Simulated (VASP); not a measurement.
A run of VASP 6.6.1 is set up as follows.

The input INCAR:

```
PREC = Accurate ; ENCUT = 600
EDIFF = 1E-7 ; ISMEAR = -1
SIGMA = 0.05 ; LREAL = F
LASPH = T ; NELM = 100
ALGO = Normal ; ISIF = 3
LWAVE = F ; LCHARG = F
GGA = PE ; IBRION = 2
NSW = 100 ; EDIFFG = -0.005
```

KPOINTS

```
Automatic mesh
0
Gamma
  9 9 9
```

The input POSCAR:

```
LaZn
1.0
    3.6734479077      0.0000000000      0.0000000000
    0.0000000000      3.6734479077      0.0000000000
    0.0000000000      0.0000000000      3.6734479077
La Zn
1 1
Direct
    0.5000000000      0.5000000000      0.5000000000
    0.0000000000      0.0000000000      0.0000000000
```

Potentials or basis: VASP PAW PBE potentials, release 64 (La, Zn).

Command:

```sh
$ cat potpaw_PBE.64/La/POTCAR potpaw_PBE.64/Zn/POTCAR > POTCAR
$ mpirun -np 1 vasp_std > vasp.out
```

(1) Estimate the relaxed volume.

(2) What does it give for the space group after relaxing (to 0.05 Å)?

Results:

(1) 26.72 Å³/atom.

(2) Pm-3m (No. 221).

Timing: the PBE cell relaxation behind this (2 atoms in its input) took 74 s on one MPI rank of AMD EPYC 7R13 (Zen 3). The host was shared with other jobs.
